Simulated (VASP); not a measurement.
# BPd2 (Pnnm) in VASP: notebook

One crystal, BPd2, is run at these levels: PBEsol; tasks: single point.

All numbers are computed with VASP 6.6.1; they aren't measurements. Logs are shortened: lines on timing, memory, paths and dates and some standing lists are left out, and cuts for length are marked.

## Step 1: Starting point

The structure is orthorhombic, space group Pnnm (No. 58). The conventional cell has a = 4.707 Å, b = 5.144 Å, c = 3.120 Å, α = 90.00°, β = 90.00°, γ = 90.00°. B (site symmetry 2/m) is surrounded by 6 Pd at 2.11 to 2.13 Å. Around Pd (site symmetry m) lie 3 B at 2.11 to 2.13 Å.

## Step 2: Single point, PBEsol

INCAR

```
PREC = Accurate
ENCUT = 520
EDIFF = 1E-6
ISMEAR = -1
SIGMA = 0.1
LREAL = F
LASPH = T
NELM = 80
ALGO = Normal
ISIF = 2
LWAVE = F
LCHARG = T
GGA = PS
LELF = T
LVHAR = T
NBANDS = 32
```

KPOINTS

```
Automatic mesh
0
Gamma
  5 5 7
```

POSCAR

```
BPd2
1.0
    4.7073874899      0.0000000000      0.0000000000
    0.0000000000      5.1441336799      0.0000000000
    0.0000000000      0.0000000000      3.1199309729
B Pd
2 4
Direct
    0.0000000000      0.0000000000      0.0000000000
    0.5000000000      0.5000000000      0.5000000000
    0.2500000000      0.3448900000      0.0000000000
    0.7500000000      0.6551100000      0.0000000000
    0.7500000000      0.1551100000      0.5000000000
    0.2500000000      0.8448900000      0.5000000000
```

Potentials or basis: VASP PAW PBE potentials, release 64 (B, Pd).

Started as:

```
$ cat potpaw_PBE.64/B/POTCAR potpaw_PBE.64/Pd/POTCAR > POTCAR
$ mpirun -np 1 vasp_std > vasp.out
```

OUTCAR:

```text
PREC = Accurate
   ENCUT = 520
   EDIFF = 1E-6
   ISMEAR = -1
   LREAL = F
   LASPH = T
   NELM = 80
   ISIF = 2
   GGA = PS

 ion  position               nearest neighbor table
   1  0.000  0.000  0.000-   5 2.11   6 2.11   5 2.11   6 2.11   3 2.13   4 2.13
   2  0.500  0.500  0.500-   3 2.11   4 2.11   3 2.11   4 2.11   5 2.13   6 2.13
   3  0.250  0.345  0.000-   2 2.11   2 2.11   1 2.13   4 2.84   4 2.84   5 2.99   5 2.99   5 2.99
                             5 2.99   6 3.01   6 3.01   6 3.01   6 3.01
   4  0.750  0.655  0.000-   2 2.11   2 2.11   1 2.13   3 2.84   3 2.84   6 2.99   6 2.99   6 2.99
                             6 2.99   5 3.01   5 3.01   5 3.01   5 3.01
   5  0.750  0.155  0.500-   1 2.11   1 2.11   2 2.13   6 2.84   6 2.84   3 2.99   3 2.99   3 2.99
                             3 2.99   4 3.01   4 3.01   4 3.01   4 3.01
   6  0.250  0.845  0.500-   1 2.11   1 2.11   2 2.13   5 2.84   5 2.84   4 2.99   4 2.99   4 2.99
                             4 2.99   3 3.01   3 3.01   3 3.01   3 3.01

  LATTYP: Found a simple orthorhombic cell.
 ALAT       =     3.1199309729
 B/A-ratio  =     1.5088114227
 C/A-ratio  =     1.6487972729

  Lattice vectors:

 A1 = (   0.0000000000,   0.0000000000,   3.1199309729)
 A2 = (   4.7073874899,   0.0000000000,   0.0000000000)
 A3 = (   0.0000000000,   5.1441336799,   0.0000000000)

Analysis of symmetry for initial positions (statically):
=====================================================================
 Subroutine PRICEL returns:
 Original cell was already a primitive cell.

 Routine SETGRP: Setting up the symmetry group for a
 simple orthorhombic supercell.

 Subroutine GETGRP returns: Found  8 space group operations
 (whereof  4 operations were pure point group operations)
 out of a pool of  8 trial point group operations.

The static configuration has the point symmetry C_2h.
 The point group associated with its full space group is D_2h.

Analysis of symmetry for dynamics (positions and initial velocities):
=====================================================================
 Subroutine PRICEL returns:
 Original cell was already a primitive cell.

 Routine SETGRP: Setting up the symmetry group for a
 simple orthorhombic supercell.

 Subroutine GETGRP returns: Found  8 space group operations
 (whereof  4 operations were pure point group operations)
 out of a pool of  8 trial point group operations.

The dynamic configuration has the point symmetry C_2h.
 The point group associated with its full space group is D_2h.

 Subroutine INISYM returns: Found  8 space group operations
 (whereof  4 operations are pure point group operations),
 and found     1 'primitive' translations

[... 104 lines left out ...]
   EDIFFG = 0.1E-04   stopping-criterion for IOM
   NSW    =      0    number of steps for IOM
   IBRION =     -1    ionic relax: 0-MD 1-quasi-New 2-CG
   NFREE  =      0    steps in history (QN), initial steepest desc. (CG)
   ISIF   =      2    stress and relaxation
   ISYM   =      2    0-nonsym 1-usesym 2-fastsym
   POTIM  = 0.5000    time-step for ionic-motion
   TEBEG  =    0.0;   TEEND  =   0.0 temperature during run
   PSTRESS=    0.0 pullay stress
   NELECT =      46.0000    total number of electrons
   NUPDOWN=      -1.0000    fix difference up-down
   EMIN   =  10.00;   EMAX   =-10.00  energy-range for DOS
   EFERMI =   0.00;   METHOD = LEGACY
   ISMEAR =    -1;   SIGMA  =   0.10  broadening in eV -4-tet -1-fermi 0-gaus
   EFERMI_NEDOS =   21; number of points for ismear=-14 and -15
   IALGO  =     38    algorithm
   IMIX   =      4    mixing-type and parameters
     AMIX     =   0.40;   BMIX     =  1.00
     AMIX_MAG =   1.60;   BMIX_MAG =  1.00
  volume/ion in A,a.u.               =      12.59        84.97
  Fermi-wavevector in a.u.,A,eV,Ry     =   1.387549  2.622088 26.195197  1.925293
  Thomas-Fermi vector in A             =   2.511760
   LORBIT       =      0    0 simple, 1 ext, 2 COOP (PROOUT), +10 PAW based schemes
   GGA     = PS    functional components
   LHFCALC =     F    Hartree Fock is set to
   AEXX    =    0.0000 exact exchange contribution
   IVDW    =     0    specifies the selected vdW correction
   LEPSILON=     F    determine dielectric tensor
   LRPA    =     F    only Hartree local field effects (RPA)
 non-spin polarized calculation
  energy-cutoff  :      520.00
  volume of cell :       75.55
 maximum number of plane-waves:      2047
 NGX is ok and might be reduce to    36
   NGX = 17   NGY = 19   NGZ = 11

 number of electron      46.0000017 magnetization

 Free energy of the ion-electron system (eV)
  ---------------------------------------------------
  ext. energy  EPLUGINS =         0.00000000
  ---------------------------------------------------
  free energy    TOTEN  =       -39.69815681 eV

  energy without entropy =      -39.64913523  energy(sigma->0) =      -39.67364602

 E-fermi :   9.2119     XC(G=0): -12.8671

 val. band max:        9.1727792293   @ k =   0.2000   0.0000   0.1429
 cond. band min:       9.2325758251   @ k =   0.2000   0.2000   0.4286
 fundamental gap:      0.0597965958
 Fermi energy:         9.2118834987

 k-point     1 :       0.0000    0.0000    0.0000
  band No.  band energies     occupation
      1      -1.4549      2.00000
      2       1.2911      2.00000
      3       2.4837      2.00000
      4       2.9352      2.00000
      5       3.2396      2.00000
      6       3.9150      2.00000
[... 829 lines left out ...]
     31      17.6536      0.00000
     32      18.0149      0.00000

 [... further k-points ...]
[... 5 lines left out ...]
  --------------------------------------------------------------------------------------
  -------------------------------------------------------------------------------------
  Total       -1.6167103     -1.6417486     -1.2713096      0.0000000      0.0000000      0.0000000
  in kB      -34.2851152    -34.8160944    -26.9603005      0.0000000      0.0000000      0.0000000
  external PRESSURE =     -32.0205034 kB  Pullay stress =       0.0000000 kB

 VOLUME and BASIS-vectors are now :
 -----------------------------------------------------------------------------
  energy-cutoff  :      520.00
  volume of cell :       75.55
      direct lattice vectors                 reciprocal lattice vectors
     4.707387490  0.000000000  0.000000000     0.212432055  0.000000000  0.000000000
     0.000000000  5.144133680  0.000000000     0.000000000  0.194396192  0.000000000
     0.000000000  0.000000000  3.119930973     0.000000000  0.000000000  0.320519912

 POSITION                                       TOTAL-FORCE (eV/Angst)
 -----------------------------------------------------------------------------------
      0.00000      0.00000      0.00000        -0.000000      0.000000      0.000000
      2.35369      2.57207      1.55997        -0.000000      0.000000      0.000000
      1.17685      1.77416      0.00000         0.117127      0.027128     -0.000000
      3.53054      3.36997      0.00000        -0.117127     -0.027128      0.000000
      3.53054      0.79791      1.55997         0.117127     -0.027128      0.000000
      1.17685      4.34623      1.55997        -0.117127      0.027128      0.000000
 -----------------------------------------------------------------------------------
    total drift:                                0.000000      0.000000      0.000000

  FREE ENERGIE OF THE ION-ELECTRON SYSTEM (eV)
  ---------------------------------------------------
  free  energy   TOTEN  =       -39.6981568061 eV

  energy  without entropy=      -39.6491352296  energy(sigma->0) =      -39.67364602
```

OSZICAR:

```text
N       E                     dE             d eps       ncg     rms          rms(c)
DAV:   1     0.280773054895E+03    0.28077E+03   -0.23305E+04  2304   0.141E+03
DAV:   2    -0.339803289742E+02   -0.31475E+03   -0.29347E+03  2480   0.317E+02
DAV:   3    -0.437572699522E+02   -0.97769E+01   -0.95945E+01  2752   0.592E+01
DAV:   4    -0.438489257688E+02   -0.91656E-01   -0.91619E-01  2584   0.568E+00
DAV:   5    -0.438502633434E+02   -0.13376E-02   -0.13375E-02  2808   0.723E-01    0.247E+01
DAV:   6    -0.399956424429E+02    0.38546E+01   -0.15807E+01  2640   0.313E+01    0.702E+00
DAV:   7    -0.397496762578E+02    0.24597E+00   -0.17951E+00  2504   0.108E+01    0.525E+00
DAV:   8    -0.397040477640E+02    0.45628E-01   -0.63730E-02  2648   0.137E+00    0.104E+00
DAV:   9    -0.396980742915E+02    0.59735E-02   -0.13950E-02  2664   0.943E-01    0.114E-01
DAV:  10    -0.396981723257E+02   -0.98034E-04   -0.10182E-03  2640   0.188E-01    0.472E-02
DAV:  11    -0.396981584343E+02    0.13891E-04   -0.16651E-05  2880   0.249E-02    0.894E-03
DAV:  12    -0.396981567998E+02    0.16345E-05   -0.33348E-06  2368   0.969E-03    0.217E-03
DAV:  13    -0.396981568061E+02   -0.63101E-08   -0.21107E-07  1528   0.298E-03
   1 F= -.39698157E+02 E0= -.39673646E+02  d E =-.490216E-01
```

stdout:

```text
POSCAR found type information on POSCAR B Pd
 POSCAR found :  2 types and       6 ions
 scaLAPACK will be used
 -----------------------------------------------------------------------------
|                                                                             |
|                                                                             |
|     You enforced a specific xc type in the INCAR file but a different       |
|     I HOPE YOU KNOW WHAT YOU ARE DOING!                                     |
|                                                                             |
 -----------------------------------------------------------------------------

 LDA part: xc-table for (Slater+PW92), standard interpolation
 POSCAR, INCAR and KPOINTS ok, starting setup
 FFT: planning ... GRIDC
 FFT: planning ... GRID_SOFT
 FFT: planning ... GRID
 WAVECAR not read
 entering main loop
```

Wall time 34 s (1 thread of Intel Xeon 6975P-C (Granite Rapids), shared host); peak memory 0.21 GiB.

Results:

* Free energy: -39.6982 eV
* Pressure: -3.2 GPa
* Largest force: 0.120 eV/Å
* Band gap on the k mesh: none (metal or under the smearing width)

Forces on the atoms (eV/Å):
```
B    0.000  0.000  0.000
B    0.000  0.000  0.000
Pd   0.117  0.027  0.000
Pd  -0.117 -0.027  0.000
Pd   0.117 -0.027  0.000
Pd  -0.117  0.027  0.000
```

Levels at points of the mesh, in eV from the Fermi level:
| k point | band 21 | band 22 | band 23 | band 24 | band 25 | band 26 |
| --- | --- | --- | --- | --- | --- | --- |
| (0.00, 0.00, 0.00) | -1.68 | -1.53 | -0.14 | 0.73 | 1.57 | 2.70 |

Caveat: the PAW data sets were made with another functional, which shifts forces and pressure a little.

(Continued in part 2 of 2.)
